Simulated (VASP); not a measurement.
# Li3BN2 (P2_1/c) in VASP: single point with LDA

Aim: the single point of Li3BN2 with LDA.

All numbers are computed with VASP 6.6.1; they aren't measurements. Logs are shortened: lines on timing, memory, paths and dates and some standing lists are left out, and cuts for length are marked.

### Step 1. The cell of the first run

The structure is monoclinic, space group P2_1/c (No. 14). The conventional cell has a = 5.050 Å, b = 6.866 Å, c = 6.594 Å, α = 90.00°, β = 113.28°, γ = 90.00°. Li (site symmetry 1) has 6 N at 1.94 to 3.20 Å and 4 B at 2.33 to 3.18 Å and 9 Li at 2.46 to 3.33 Å within 3.4 Å. Within 2.6 Å of Li (site symmetry 1) lie 4 N at 1.97 to 2.40 Å and 3 B at 2.37 to 2.58 Å and 4 Li at 2.42 to 2.52 Å. Li (site symmetry 1) has 4 N at 2.03 to 2.11 Å and 8 Li at 2.43 to 3.02 Å and 4 B at 2.55 to 2.98 Å within 3.1 Å. Within 1.8 Å of B (site symmetry 1) lie 2 N at 1.33 Å. Within 1.8 Å of N (site symmetry 1) lie 1 B at 1.33 Å. N (site symmetry 1) has 1 B at 1.33 Å within 1.8 Å.

### Step 2. Single point, LDA

INCAR

```
SYSTEM = Li3BN2
PREC = Accurate
ENCUT = 520
EDIFF = 1E-7
ISMEAR = -1
SIGMA = 0.01
LREAL = Auto
LASPH = .TRUE.
NELM = 80
ALGO = Normal
ISIF = 2
LWAVE = .FALSE.
LCHARG = .TRUE.
LELF = .TRUE.
LVHAR = .TRUE.
NBANDS = 62
```

KPOINTS

```
regular mesh
0
G
  6 4 5
  0 0 0
```

POSCAR

```
Li3BN2
1.0
    5.0504169587      0.0000000000     -0.0089235919
    0.0000000000      6.8660551162      0.0000000000
   -2.5950451553      0.0000000000      6.0622647264
Li B N
12 4 8
Direct
    0.7510467013      0.5194834638      0.5021475005
    0.2489532987      0.0194834638      0.9978524995
    0.2489532987      0.4805165362      0.4978524995
    0.7510467013      0.9805165362      0.0021475005
    0.7514332651      0.9905590015      0.6243480052
    0.2485667349      0.4905590015      0.8756519948
    0.2485667349      0.0094409985      0.3756519948
    0.7514332651      0.5094409985      0.1243480052
    0.2606071340      0.7914801912      0.6859095883
    0.7393928660      0.2914801912      0.8140904117
    0.7393928660      0.2085198088      0.3140904117
    0.2606071340      0.7085198088      0.1859095883
    0.7848636054      0.6796938149      0.8232310338
    0.2151363946      0.1796938149      0.6767689662
    0.2151363946      0.3203061851      0.1767689662
    0.7848636054      0.8203061851      0.3232310338
    0.5609045924      0.5605625732      0.7814182916
    0.4390954076      0.0605625732      0.7185817084
    0.4390954076      0.4394374268      0.2185817084
    0.5609045924      0.9394374268      0.2814182916
    0.0107066868      0.7959868822      0.8634183620
    0.9892933132      0.2959868822      0.6365816380
    0.9892933132      0.2040131178      0.1365816380
    0.0107066868      0.7040131178      0.3634183620
```

Potentials or basis: VASP PAW LDA potentials, release 64 (Li_sv, B, N).

Launch:

```console
$ cat potpaw_LDA.64/Li_sv/POTCAR potpaw_LDA.64/B/POTCAR potpaw_LDA.64/N/POTCAR > POTCAR
$ mpirun -np 1 vasp_std > vasp.out
```

OUTCAR:

```text
SYSTEM = Li3BN2
   PREC = Accurate
   ENCUT = 520
   EDIFF = 1E-7
   ISMEAR = -1
   LREAL = Auto
   LASPH = .TRUE.
   NELM = 80
   ISIF = 2

 ion  position               nearest neighbor table
   1  0.751  0.519  0.502-  22 1.94  19 1.99  13 2.33  11 2.46   8 2.49   3 2.54   3 2.54
   2  0.249  0.019  0.998-  21 1.94  20 1.99  14 2.33  12 2.46   7 2.49   4 2.54   4 2.54
   3  0.249  0.481  0.498-  24 1.94  17 1.99  15 2.33   9 2.46   6 2.49   1 2.54   1 2.54
   4  0.751  0.981  0.002-  23 1.94  18 1.99  16 2.33  10 2.46   5 2.49   2 2.54   2 2.54
   5  0.751  0.991  0.624-  18 1.97  21 2.09  20 2.11  16 2.37   7 2.42  10 2.43   4 2.49  11 2.52
[... 9 lines left out ...]
  11  0.739  0.209  0.314-  20 2.03  23 2.03  22 2.09  19 2.11   8 2.43   1 2.46   5 2.52
  12  0.261  0.709  0.186-  19 2.03  24 2.03  21 2.09  20 2.11   7 2.43   2 2.46   6 2.52
  13  0.785  0.680  0.823-  21 1.33  17 1.33   1 2.33   8 2.37
  14  0.215  0.180  0.677-  22 1.33  18 1.33   2 2.33   7 2.37
  15  0.215  0.320  0.177-  23 1.33  19 1.33   3 2.33   6 2.37
  16  0.785  0.820  0.323-  24 1.33  20 1.33   4 2.33   5 2.37
  17  0.561  0.561  0.781-  13 1.33   6 1.97   3 1.99  10 2.03   8 2.11   9 2.11
  18  0.439  0.061  0.719-  14 1.33   5 1.97   4 1.99   9 2.03   7 2.11  10 2.11
  19  0.439  0.439  0.219-  15 1.33   8 1.97   1 1.99  12 2.03   6 2.11  11 2.11
  20  0.561  0.939  0.281-  16 1.33   7 1.97   2 1.99  11 2.03   5 2.11  12 2.11
  21  0.011  0.796  0.863-  13 1.33   2 1.94   9 2.03   5 2.09  12 2.09
  22  0.989  0.296  0.637-  14 1.33   1 1.94  10 2.03   6 2.09  11 2.09
  23  0.989  0.204  0.137-  15 1.33   4 1.94  11 2.03   7 2.09  10 2.09
  24  0.011  0.704  0.363-  16 1.33   3 1.94  12 2.03   8 2.09   9 2.09

  LATTYP: Found a simple monoclinic cell.
 ALAT       =     5.0504248423
 B/A-ratio  =     1.3595005036
 C/A-ratio  =     1.2934287671
 COS(beta)  =    -0.3742400203

  Lattice vectors:

 A1 = (   5.0504169587,   0.0000000000,  -0.0089235919)
 A2 = (   0.0000000000,  -6.8660551162,   0.0000000000)
 A3 = (  -2.4553718034,   0.0000000000,  -6.0533411345)

Analysis of symmetry for initial positions (statically):
=====================================================================
 Subroutine PRICEL returns:
 Original cell was already a primitive cell.

 Routine SETGRP: Setting up the symmetry group for a
 simple monoclinic supercell.

 Subroutine GETGRP returns: Found  4 space group operations
 (whereof  2 operations were pure point group operations)
 out of a pool of  4 trial point group operations.

The static configuration has the point symmetry S_2 .
 The point group associated with its full space group is C_2h.

Analysis of symmetry for dynamics (positions and initial velocities):
=====================================================================
 Subroutine PRICEL returns:
 Original cell was already a primitive cell.

 Routine SETGRP: Setting up the symmetry group for a
 simple monoclinic supercell.

 Subroutine GETGRP returns: Found  4 space group operations
 (whereof  2 operations were pure point group operations)
 out of a pool of  4 trial point group operations.

The dynamic configuration has the point symmetry S_2 .
 The point group associated with its full space group is C_2h.

 Subroutine INISYM returns: Found  4 space group operations
 (whereof  2 operations are pure point group operations),
 and found     1 'primitive' translations

----------------------------------------------------------------------------------------

                                     Primitive cell

  volume of cell :     210.0588

  direct lattice vectors                    reciprocal lattice vectors
     5.050416959  0.000000000 -0.008923592     0.198153327  0.000000000  0.084822563
     0.000000000  6.866055116  0.000000000     0.000000000  0.145644039  0.000000000
    -2.595045155  0.000000000  6.062264726     0.000291680  0.000000000  0.165079713

  length of vectors
     5.050424842  6.866055116  6.594339464     0.215544910  0.145644039  0.165079971

  position of ions in fractional coordinates (direct lattice)
     0.751046701  0.519483464  0.502147501
     0.248953299  0.019483464  0.997852499
     0.248953299  0.480516536  0.497852499
     0.751046701  0.980516536  0.002147501
     0.751433265  0.990559002  0.624348005
     0.248566735  0.490559002  0.875651995
[... 16 lines left out ...]
     0.989293313  0.204013118  0.136581638
     0.010706687  0.704013118  0.363418362

  ion indices of the primitive-cell ions
   primitive index   ion index
                 1           1
                 2           2
                 3           3
                 4           4
                 5           5
                 6           6
[... 16 lines left out ...]
                23          23
                24          24

----------------------------------------------------------------------------------------

 KPOINTS: regular mesh

Automatic generation of k-mesh.
 Grid dimensions read from file:
 generate k-points for:    6    4    5

 Generating k-lattice:

  Cartesian coordinates                     Fractional coordinates (reciprocal lattice)
     0.033025554  0.000000000  0.014137094     0.166666667  0.000000000  0.000000000
     0.000000000  0.036411010  0.000000000     0.000000000  0.250000000  0.000000000
     0.000058336  0.000000000  0.033015943     0.000000000  0.000000000  0.200000000

  Length of vectors
     0.035924152  0.036411010  0.033015994

  Shift w.r.t. Gamma in fractional coordinates (k-lattice)
     0.000000000  0.000000000  0.000000000

 Subroutine IBZKPT returns following result:
 ===========================================

 Found     48 irreducible k-points:

 Following reciprocal coordinates:
            Coordinates               Weight
  0.000000  0.000000  0.000000      1.000000
  0.166667  0.000000 -0.000000      2.000000
  0.333333  0.000000  0.000000      2.000000
  0.500000  0.000000  0.000000      1.000000
  0.000000  0.250000  0.000000      2.000000
  0.166667  0.250000 -0.000000      4.000000
[... 16 lines left out ...]
 -0.333333  0.250000  0.200000      4.000000
 -0.166667  0.250000  0.200000      4.000000
 [... further k-points ...]
   k-points           NKPTS =     48   k-points in BZ     NKDIM =     48   number of bands    NBANDS=     62
   number of dos      NEDOS =    301   number of ions     NIONS =     24
   total plane-waves  NPLWV = 108000
   dimension x,y,z NGX =    40 NGY =   54 NGZ =   50
   dimension x,y,z NGXF=    80 NGYF=  108 NGZF=  100
   ions per type =              12   4   8
   NGX,Y,Z   is equivalent  to a cutoff of  13.17, 13.07, 12.61 a.u.
   NGXF,Y,Z  is equivalent  to a cutoff of  26.33, 26.15, 25.21 a.u.
 SYSTEM =  Li3BN2
   PREC   = accura    normal or accurate (medium, high low for compatibility)
   ISTART =      0    job   : 0-new  1-cont  2-samecut
   ICHARG =      2    charge: 1-file 2-atom 10-const
   ISPIN  =      1    spin polarized calculation?
   LNONCOLLINEAR =      F non collinear calculations
   LSORBIT =      F    spin-orbit coupling
   LASPH  =      T    aspherical Exc in radial PAW
   ENCUT  =  520.0 eV  38.22 Ry    6.18 a.u.   9.39 12.77 12.26*2*pi/ulx,y,z
   NELM   =     80;   NELMIN=  2; NELMDL= -5     # of ELM steps
   EDIFF  = 0.1E-06   stopping-criterion for ELM
   LREAL  =      T    real-space projection
   EDIFFG = 0.1E-05   stopping-criterion for IOM
   NSW    =      0    number of steps for IOM
   IBRION =     -1    ionic relax: 0-MD 1-quasi-New 2-CG
   NFREE  =      0    steps in history (QN), initial steepest desc. (CG)
   ISIF   =      2    stress and relaxation
   ISYM   =      2    0-nonsym 1-usesym 2-fastsym
   POTIM  = 0.5000    time-step for ionic-motion
   TEBEG  =    0.0;   TEEND  =   0.0 temperature during run
   PSTRESS=    0.0 pullay stress
   NELECT =      88.0000    total number of electrons
   NUPDOWN=      -1.0000    fix difference up-down
   EMIN   =  10.00;   EMAX   =-10.00  energy-range for DOS
   EFERMI =   0.00;   METHOD = LEGACY
   ISMEAR =    -1;   SIGMA  =   0.01  broadening in eV -4-tet -1-fermi 0-gaus
   EFERMI_NEDOS =   21; number of points for ismear=-14 and -15
   IALGO  =     38    algorithm
   IMIX   =      4    mixing-type and parameters
     AMIX     =   0.40;   BMIX     =  1.00
     AMIX_MAG =   1.60;   BMIX_MAG =  1.00
  volume/ion in A,a.u.               =       8.75        59.06
  Fermi-wavevector in a.u.,A,eV,Ry     =   1.224961  2.314840 20.415929  1.500528
  Thomas-Fermi vector in A             =   2.360016
   LORBIT       =      0    0 simple, 1 ext, 2 COOP (PROOUT), +10 PAW based schemes
   GGA     = CA    functional components
   LHFCALC =     F    Hartree Fock is set to
   AEXX    =    0.0000 exact exchange contribution
   IVDW    =     0    specifies the selected vdW correction
   LEPSILON=     F    determine dielectric tensor
   LRPA    =     F    only Hartree local field effects (RPA)
 non-spin polarized calculation
  energy-cutoff  :      520.00
  volume of cell :      210.06
 maximum number of plane-waves:      5680
 NGX is ok and might be reduce to    40
   NGX = 19   NGY = 25   NGZ = 25

 number of electron      88.0000054 magnetization

 Free energy of the ion-electron system (eV)
  ---------------------------------------------------
  ext. energy  EPLUGINS =         0.00000000
  ---------------------------------------------------
  free energy    TOTEN  =      -149.69946338 eV

  energy without entropy =     -149.69946338  energy(sigma->0) =     -149.69946338

 E-fermi :   2.4557     XC(G=0): -10.2038

 val. band max:        2.2541300330   @ k =   0.5000   0.0000   0.0000
 cond. band min:       5.6936250606   @ k =   0.3333   0.0000   0.0000
 fundamental gap:      3.4394950276
 Fermi energy:         2.4556936284

 k-point     1 :       0.0000    0.0000    0.0000
  band No.  band energies     occupation
      1     -40.6826      2.00000
      2     -40.6742      2.00000
      3     -40.6303      2.00000
      4     -40.6280      2.00000
      5     -40.6211      2.00000
      6     -40.6185      2.00000
[... 1405 lines left out ...]
     55       9.4317      0.00000
     56       9.6595      0.00000

 [... further k-points ...]

 [bands above 56 left out]

------------------------ aborting loop because EDIFF is reached ----------------------------------------

  FORCE on cell =-STRESS in cart. coord.  units (eV):
  Direction    XX          YY          ZZ          XY          YZ          ZX
  --------------------------------------------------------------------------------------
  -------------------------------------------------------------------------------------
  Total        0.0686274     -0.0118948     -0.0961123      0.0000000      0.0000000      0.0402953
  in kB        0.5234408     -0.0907252     -0.7330758      0.0000000      0.0000000      0.3073435
  external PRESSURE =      -0.1001201 kB  Pullay stress =       0.0000000 kB

 VOLUME and BASIS-vectors are now :
 -----------------------------------------------------------------------------
  energy-cutoff  :      520.00
  volume of cell :      210.06
      direct lattice vectors                 reciprocal lattice vectors
     5.050416959  0.000000000 -0.008923592     0.198153327  0.000000000  0.084822563
     0.000000000  6.866055116  0.000000000     0.000000000  0.145644039  0.000000000
    -2.595045155  0.000000000  6.062264726     0.000291680  0.000000000  0.165079713

 POSITION                                       TOTAL-FORCE (eV/Angst)
 -----------------------------------------------------------------------------------
      2.49000      3.56680      3.03745        -0.004844      0.003598     -0.001875
     -1.33215      0.13377      6.04702         0.004844      0.003598      0.001875
     -0.03463      3.29925      3.01589         0.004844     -0.003598      0.001875
      3.78753      6.73228      0.00632        -0.004844     -0.003598     -0.001875
      2.17484      6.80123      3.77826         0.003272      0.001194      0.004739
     -1.01699      3.36821      5.30622        -0.003272      0.001194     -0.004739
[... 16 lines left out ...]
      4.64191      1.40077      0.81917        -0.009697     -0.005256      0.000428
     -0.88901      4.83379      2.20304         0.009697     -0.005256     -0.000428
 -----------------------------------------------------------------------------------
    total drift:                               -0.000000     -0.000000      0.000000

  FREE ENERGIE OF THE ION-ELECTRON SYSTEM (eV)
  ---------------------------------------------------
  free  energy   TOTEN  =      -149.6994633849 eV

  energy  without entropy=     -149.6994633849  energy(sigma->0) =     -149.69946338
```

It took 9.1 min on 1 thread of Intel Xeon 6975P-C (Granite Rapids), shared host; peak memory 0.49 GiB.

Results:

| Property | Result |
| --- | --- |
| Free energy | -149.6995 eV |
| Largest force | 0.012 eV/Å |
| Band gap on the k mesh | 3.44 eV (least direct gap 3.53 eV) |

Forces on the atoms (eV/Å):
```
Li  -0.005  0.004 -0.002
Li   0.005  0.004  0.002
Li   0.005 -0.004  0.002
Li  -0.005 -0.004 -0.002
Li   0.003  0.001  0.005
Li  -0.003  0.001 -0.005
Li  -0.003 -0.001 -0.005
Li   0.003 -0.001  0.005
Li   0.003 -0.003  0.001
Li  -0.003 -0.003 -0.001
Li  -0.003  0.003 -0.001
Li   0.003  0.003  0.001
B    0.000  0.000  0.000
B    0.000  0.000  0.000
B    0.000  0.000  0.000
B    0.000  0.000  0.000
N   -0.010 -0.006 -0.002
N    0.010 -0.006  0.002
N    0.010  0.006  0.002
N   -0.010  0.006 -0.002
N    0.010  0.005  0.000
N   -0.010  0.005  0.000
N   -0.010 -0.005  0.000
N    0.010 -0.005  0.000
```

Caveat: the cutoff is under 1.25 times the usual one of these potentials, so pressure, stress and relaxed cells hold a basis-set (Pulay) error. A k mesh can miss the band edges.
